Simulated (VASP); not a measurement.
# AlV (Cmmm) in VASP: notebook

AlV is run at these levels: PBEsol; tasks: single point.

All numbers are computed with VASP 6.6.1; they aren't measurements. Logs are shortened: lines on timing, memory, paths and dates and some standing lists are left out, and cuts for length are marked.

**1. The cell of the first run**

Symmetry: Cmmm, No. 65, orthorhombic system. The conventional cell has a = 3.282 Å, b = 3.692 Å, c = 3.795 Å, α = 90.00°, β = 90.00°, γ = 90.00°. Al (site symmetry mmm) has 6 Al at 2.47 to 3.28 Å and 8 V at 2.51 to 2.65 Å within 3.3 Å. Within 3.3 Å of V (site symmetry mmm) lie 6 V at 2.47 to 3.28 Å and 8 Al at 2.51 to 2.65 Å.

**2. Single point, PBEsol (equal strain along all axes, cell held: -6.0 %)**

File INCAR:

```
SYSTEM = AlV
ALGO = Fast
EDIFF = 1E-6
ENCUT = 520
GGA = PS
ISIF = 2
ISMEAR = 0
LASPH = .TRUE.
LCHARG = .TRUE.
LELF = .TRUE.
LREAL = .FALSE.
LVHAR = .TRUE.
LWAVE = .FALSE.
NBANDS = 24
NELM = 100
PREC = Accurate
SIGMA = 0.1
```

File KPOINTS:

```
k-points
0
G
  12 10 10
  0 0 0
```

File POSCAR:

```
AlV
1.0
    3.2817411942      0.0000000000      0.0000000000
    0.0000000000      3.6920529976      0.0000000000
    0.0000000000      0.0000000000      3.7948435832
Al V
2 2
Direct
    0.0000000000      0.0000000000      0.0000000000
    0.5000000000      0.5000000000      0.0000000000
    0.5000000000      0.0000000000      0.5000000000
    0.0000000000      0.5000000000      0.5000000000
```

Potentials or basis: VASP PAW PBE potentials, release 64 (Al, V_sv).

Started as:

```console
cat potpaw_PBE.64/Al/POTCAR potpaw_PBE.64/V_sv/POTCAR > POTCAR
mpirun -np 1 vasp_std > vasp.out
```

OUTCAR:

```text
SYSTEM = AlV
   EDIFF = 1E-6
   ENCUT = 520
   GGA = PS
   ISIF = 2
   ISMEAR = 0
   LASPH = .TRUE.
   LREAL = .FALSE.
   NELM = 100
   PREC = Accurate

 ion  position               nearest neighbor table
   1  0.000  0.000  0.000-   2 2.47   2 2.47   2 2.47   2 2.47   3 2.51   3 2.51   3 2.51   3 2.51
                             4 2.65   4 2.65   4 2.65   4 2.65
   2  0.500  0.500  0.000-   1 2.47   1 2.47   1 2.47   1 2.47   4 2.51   4 2.51   4 2.51   4 2.51
                             3 2.65   3 2.65   3 2.65   3 2.65
   3  0.500  0.000  0.500-   4 2.47   4 2.47   4 2.47   4 2.47   1 2.51   1 2.51   1 2.51   1 2.51
                             2 2.65   2 2.65   2 2.65   2 2.65
   4  0.000  0.500  0.500-   3 2.47   3 2.47   3 2.47   3 2.47   2 2.51   2 2.51   2 2.51   2 2.51
                             1 2.65   1 2.65   1 2.65   1 2.65

  LATTYP: Found a simple orthorhombic cell.
 ALAT       =     3.2817411942
 B/A-ratio  =     1.1250286903
 C/A-ratio  =     1.1563506561

  Lattice vectors:

 A1 = (   3.2817411942,   0.0000000000,   0.0000000000)
 A2 = (   0.0000000000,   3.6920529976,   0.0000000000)
 A3 = (   0.0000000000,   0.0000000000,   3.7948435832)

Analysis of symmetry for initial positions (statically):
=====================================================================
 Subroutine PRICEL returns following result:

  LATTYP: Found a base centered orthorhombic cell.
 ALAT       =     3.2817411942
 B/A-ratio  =     1.1250286903
 C/A-ratio  =     1.1563506561

  Lattice vectors:

 A1 = (   1.6408705971,  -1.8460264988,   0.0000000000)
 A2 = (   1.6408705971,   1.8460264988,   0.0000000000)
 A3 = (   0.0000000000,   0.0000000000,   3.7948435832)

   2 primitive cells build up your supercell.

 Routine SETGRP: Setting up the symmetry group for a
 simple orthorhombic supercell.

 Subroutine GETGRP returns: Found  8 space group operations
 (whereof  8 operations were pure point group operations)
 out of a pool of  8 trial point group operations.

The static configuration has the point symmetry D_2h.

Analysis of symmetry for dynamics (positions and initial velocities):
=====================================================================
 Subroutine PRICEL returns following result:

  LATTYP: Found a base centered orthorhombic cell.
 ALAT       =     3.2817411942
 B/A-ratio  =     1.1250286903
 C/A-ratio  =     1.1563506561

  Lattice vectors:

 A1 = (   1.6408705971,  -1.8460264988,   0.0000000000)
 A2 = (   1.6408705971,   1.8460264988,   0.0000000000)
 A3 = (   0.0000000000,   0.0000000000,   3.7948435832)

   2 primitive cells build up your supercell.

 Routine SETGRP: Setting up the symmetry group for a
 simple orthorhombic supercell.

 Subroutine GETGRP returns: Found  8 space group operations
 (whereof  8 operations were pure point group operations)
 out of a pool of  8 trial point group operations.

The dynamic configuration has the point symmetry D_2h.

 Subroutine INISYM returns: Found  8 space group operations
 (whereof  8 operations are pure point group operations),
 and found     2 'primitive' translations

----------------------------------------------------------------------------------------

                                     Primitive cell

  volume of cell :      22.9899

  direct lattice vectors                    reciprocal lattice vectors
     1.640870597 -1.846026499  0.000000000     0.304716290 -0.270852017  0.000000000
     1.640870597  1.846026499  0.000000000     0.304716290  0.270852017  0.000000000
     0.000000000  0.000000000  3.794843583     0.000000000  0.000000000  0.263515473

  length of vectors
     2.469872497  2.469872497  3.794843583     0.407692080  0.407692080  0.263515473

  position of ions in fractional coordinates (direct lattice)
     0.000000000  0.000000000  0.000000000
     0.500000000  0.500000000  0.500000000

  ion indices of the primitive-cell ions
   primitive index   ion index
                 1           1
                 2           3

----------------------------------------------------------------------------------------

 KPOINTS: k-points

Automatic generation of k-mesh.
 Grid dimensions read from file:
 generate k-points for:   12   10   10

 Generating k-lattice:

  Cartesian coordinates                     Fractional coordinates (reciprocal lattice)
     0.025393024  0.000000000  0.000000000     0.083333333  0.000000000  0.000000000
     0.000000000  0.027085202  0.000000000     0.000000000  0.100000000  0.000000000
     0.000000000  0.000000000  0.026351547     0.000000000  0.000000000  0.100000000

  Length of vectors
     0.025393024  0.027085202  0.026351547

  Shift w.r.t. Gamma in fractional coordinates (k-lattice)
     0.000000000  0.000000000  0.000000000

 Subroutine IBZKPT returns following result:
 ===========================================

 Found    252 irreducible k-points:

 Following reciprocal coordinates:
            Coordinates               Weight
  0.000000  0.000000  0.000000      1.000000
  0.083333  0.000000  0.000000      2.000000
  0.166667  0.000000  0.000000      2.000000
  0.250000  0.000000  0.000000      2.000000
  0.333333  0.000000  0.000000      2.000000
  0.416667  0.000000  0.000000      2.000000
[... 16 lines left out ...]
  0.083333  0.300000  0.000000      4.000000
  0.166667  0.300000  0.000000      4.000000
 [... further k-points ...]
   k-points           NKPTS =    252   k-points in BZ     NKDIM =    252   number of bands    NBANDS=     24
   number of dos      NEDOS =    301   number of ions     NIONS =      4
   total plane-waves  NPLWV =  18816
   dimension x,y,z NGX =    24 NGY =   28 NGZ =   28
   dimension x,y,z NGXF=    48 NGYF=   56 NGZF=   56
   ions per type =               2   2
   NGX,Y,Z   is equivalent  to a cutoff of  12.16, 12.61, 12.27 a.u.
   NGXF,Y,Z  is equivalent  to a cutoff of  24.32, 25.22, 24.53 a.u.
 SYSTEM =  AlV
   PREC   = accura    normal or accurate (medium, high low for compatibility)
   ISTART =      0    job   : 0-new  1-cont  2-samecut
   ICHARG =      2    charge: 1-file 2-atom 10-const
   ISPIN  =      1    spin polarized calculation?
   LNONCOLLINEAR =      F non collinear calculations
   LSORBIT =      F    spin-orbit coupling
   LASPH  =      T    aspherical Exc in radial PAW
   ENCUT  =  520.0 eV  38.22 Ry    6.18 a.u.   6.10  6.86  7.06*2*pi/ulx,y,z
   NELM   =    100;   NELMIN=  2; NELMDL= -5     # of ELM steps
   EDIFF  = 0.1E-05   stopping-criterion for ELM
   LREAL  =      F    real-space projection
   EDIFFG = 0.1E-04   stopping-criterion for IOM
   NSW    =      0    number of steps for IOM
   IBRION =     -1    ionic relax: 0-MD 1-quasi-New 2-CG
   NFREE  =      0    steps in history (QN), initial steepest desc. (CG)
   ISIF   =      2    stress and relaxation
   ISYM   =      2    0-nonsym 1-usesym 2-fastsym
   POTIM  = 0.5000    time-step for ionic-motion
   TEBEG  =    0.0;   TEEND  =   0.0 temperature during run
   PSTRESS=    0.0 pullay stress
   NELECT =      32.0000    total number of electrons
   NUPDOWN=      -1.0000    fix difference up-down
   EMIN   =  10.00;   EMAX   =-10.00  energy-range for DOS
   EFERMI =   0.00;   METHOD = LEGACY
   ISMEAR =     0;   SIGMA  =   0.10  broadening in eV -4-tet -1-fermi 0-gaus
   EFERMI_NEDOS =   21; number of points for ismear=-14 and -15
   IALGO  =     68    algorithm
   IMIX   =      4    mixing-type and parameters
     AMIX     =   0.40;   BMIX     =  1.00
     AMIX_MAG =   1.60;   BMIX_MAG =  1.00
  volume/ion in A,a.u.               =      11.49        77.57
  Fermi-wavevector in a.u.,A,eV,Ry     =   1.450784  2.741584 28.637195  2.104774
  Thomas-Fermi vector in A             =   2.568356
   LORBIT       =      0    0 simple, 1 ext, 2 COOP (PROOUT), +10 PAW based schemes
   GGA     = PS    functional components
   LHFCALC =     F    Hartree Fock is set to
   AEXX    =    0.0000 exact exchange contribution
   IVDW    =     0    specifies the selected vdW correction
   LEPSILON=     F    determine dielectric tensor
   LRPA    =     F    only Hartree local field effects (RPA)
 non-spin polarized calculation
 RMM-DIIS sequential band-by-band and
 Gauss-broadening in eV      SIGMA  =   0.10
  energy-cutoff  :      520.00
  volume of cell :       45.98
 maximum number of plane-waves:      1272
   NGX = 13   NGY = 13   NGZ = 15

 number of electron      31.9999985 magnetization

 Free energy of the ion-electron system (eV)
  ---------------------------------------------------
  ext. energy  EPLUGINS =         0.00000000
  ---------------------------------------------------
  free energy    TOTEN  =       -27.24209562 eV

  energy without entropy =      -27.23249376  energy(sigma->0) =      -27.23729469

 E-fermi :  11.8655     XC(G=0): -12.7969

 val. band max:       11.8654259850   @ k =   0.1667   0.4000   0.2000
 cond. band min:      11.8697497043   @ k =   0.5000   0.0000   0.1000
 fundamental gap:      0.0043237193
 Fermi energy:        11.8655026009

 k-point     1 :       0.0000    0.0000    0.0000
  band No.  band energies     occupation
      1     -51.6843      2.00000
      2     -51.3833      2.00000
      3     -25.9992      2.00000
      4     -25.8612      2.00000
      5     -25.7965      2.00000
      6     -25.5419      2.00000
[... 16 lines left out ...]
     23      18.5113      0.00000
     24      19.5503      0.00000

 k-point     2 :       0.0833    0.0000    0.0000
  band No.  band energies     occupation
      1     -51.6790      2.00000
      2     -51.3882      2.00000
      3     -25.9832      2.00000
      4     -25.8544      2.00000
      5     -25.7918      2.00000
      6     -25.5459      2.00000
[... 16 lines left out ...]
     23      18.5142      0.00000
     24      19.7449      0.00000

 k-point     3 :       0.1667    0.0000    0.0000
  band No.  band energies     occupation
      1     -51.6632      2.00000
      2     -51.4025      2.00000
      3     -25.9362      2.00000
      4     -25.8332      2.00000
      5     -25.7781      2.00000
      6     -25.5575      2.00000
[... 16 lines left out ...]
     23      18.5346      0.00000
     24      19.9477      0.00000
[... 514 lines left out ...]
 k-point    23 :       0.0833    0.3000    0.0000
  band No.  band energies     occupation
      1     -51.6194      2.00000
      2     -51.4485      2.00000
      3     -25.8813      2.00000
      4     -25.7408      2.00000
      5     -25.6404      2.00000
      6     -25.5962      2.00000
[... 16 lines left out ...]
     23      18.1897      0.00000
     24      19.1659      0.00000

 k-point    24 :       0.1667    0.3000    0.0000
  band No.  band energies     occupation
      1     -51.6095      2.00000
      2     -51.4562      2.00000
      3     -25.9606      2.00000
      4     -25.7321      2.00000
      5     -25.6024      2.00000
      6     -25.5385      2.00000
[... 16 lines left out ...]
     23      17.1493      0.00000
     24      18.6681      0.00000

 [... further k-points ...]

------------------------ aborting loop because EDIFF is reached ----------------------------------------

  FORCE on cell =-STRESS in cart. coord.  units (eV):
  Direction    XX          YY          ZZ          XY          YZ          ZX
  --------------------------------------------------------------------------------------
  -------------------------------------------------------------------------------------
  Total       11.7288319     12.3130500     11.9644429      0.0000000      0.0000000      0.0000000
  in kB      408.6948914    429.0521577    416.9048334      0.0000000      0.0000000      0.0000000
  external PRESSURE =     418.2172942 kB  Pullay stress =       0.0000000 kB

 VOLUME and BASIS-vectors are now :
 -----------------------------------------------------------------------------
  energy-cutoff  :      520.00
  volume of cell :       45.98
      direct lattice vectors                 reciprocal lattice vectors
     3.281741194  0.000000000  0.000000000     0.304716290  0.000000000  0.000000000
     0.000000000  3.692052998  0.000000000     0.000000000  0.270852017  0.000000000
     0.000000000  0.000000000  3.794843583     0.000000000  0.000000000  0.263515473

 POSITION                                       TOTAL-FORCE (eV/Angst)
 -----------------------------------------------------------------------------------
      0.00000      0.00000      0.00000         0.000000     -0.000000     -0.000000
      1.64087      1.84603      0.00000         0.000000     -0.000000     -0.000000
      1.64087      0.00000      1.89742         0.000000     -0.000000      0.000000
      0.00000      1.84603      1.89742         0.000000      0.000000     -0.000000
 -----------------------------------------------------------------------------------
    total drift:                                0.000000      0.000000     -0.000000

  FREE ENERGIE OF THE ION-ELECTRON SYSTEM (eV)
  ---------------------------------------------------
  free  energy   TOTEN  =       -27.2420956225 eV

  energy  without entropy=      -27.2324937632  energy(sigma->0) =      -27.23729469
```

It took 93 s on 1 thread of Intel Xeon 6975P-C (Granite Rapids), shared host; peak memory 0.33 GiB.

What came out:

| Property | Result |
| --- | --- |
| Free energy | -27.2421 eV |
| Pressure | 41.8 GPa |
| Band gap on the k mesh | zero (band 16 reaches 13.35 eV, above the bottom of band 17 at 10.73 eV) |

Stress tensor (GPa, compression positive):
```
40.87  0.00  0.00
 0.00 42.91  0.00
 0.00  0.00 41.69
```

Caveat: the cell differs from its parent crystal (equal strain along all axes, cell held: -6.0 %); the PAW data sets were made with another functional, which shifts forces and pressure a little.

**3. Single point, PBEsol (equal strain along all axes, cell held: -2.0 %)**

File INCAR:

```
  PREC = Accurate
  ENCUT = 520
  EDIFF = 1E-6
  ISMEAR = 0
  SIGMA = 0.1
  LREAL = F
  LASPH = T
  NELM = 80
  ALGO = Fast
  ISIF = 2
  LWAVE = F
  LCHARG = F
  GGA = PS
  NBANDS = 24
```

File KPOINTS:

```
Automatic mesh
0
Gamma
  12 10 10
```

File POSCAR:

```
AlV
1.0
    3.4213897556      0.0000000000      0.0000000000
    0.0000000000      3.8491616358      0.0000000000
    0.0000000000      0.0000000000      3.9563262888
Al V
2 2
Direct
    0.0000000000      0.0000000000      0.0000000000
    0.5000000000      0.5000000000      0.0000000000
    0.5000000000      0.0000000000      0.5000000000
    0.0000000000      0.5000000000      0.5000000000
```

Potentials or basis: VASP PAW PBE potentials, release 64 (Al, V_sv).

Started as:

```console
cat potpaw_PBE.64/Al/POTCAR potpaw_PBE.64/V_sv/POTCAR > POTCAR
mpirun -np 1 vasp_std > vasp.out
```

Run time: 2.2 min. Hardware: 1 thread of Intel Xeon 6975P-C (Granite Rapids), shared host; peak memory 0.36 GiB.

Results (log left out):

- Free energy: -28.1908 eV
- Pressure: 10.8 GPa
- Band gap on the k mesh: zero (band 16 reaches 11.51 eV, above the bottom of band 17 at 9.16 eV)

Stress tensor (GPa, compression positive):
```
10.64  0.00  0.00
 0.00 11.11  0.00
 0.00  0.00 10.55
```

Levels at points of the mesh, in eV from the Fermi level:
```csv
k point,band 13,band 14,band 15,band 16,band 17,band 18,band 19,band 20
"(0.00, 0.00, 0.00)",-1.44,-1.31,-1.19,-1.14,-0.83,1.10,1.46,1.85
"(0.50, 0.00, 0.00)",-1.59,-1.59,-0.96,-0.96,0.11,0.11,1.58,1.58
"(0.00, 0.50, 0.00)",-1.67,-1.67,-0.05,-0.05,0.23,0.23,0.75,0.75
"(0.50, 0.50, 0.00)",-2.74,-2.74,-1.24,-1.24,1.37,1.37,1.99,1.99
"(0.00, 0.00, 0.50)",-2.13,-1.56,-0.59,1.25,1.35,1.67,1.72,2.74
"(0.50, 0.00, 0.50)",-1.24,-1.24,-0.23,-0.23,0.35,0.35,0.64,0.64
"(0.00, 0.50, 0.50)",-0.67,-0.67,0.24,0.24,0.35,0.35,0.84,0.84
"(0.50, 0.50, 0.50)",-2.01,-2.01,-1.19,-1.19,0.35,0.35,1.39,1.39
```

Caveat: the cell differs from its parent crystal (equal strain along all axes, cell held: -2.0 %); the PAW data sets were made with another functional, which shifts forces and pressure a little.
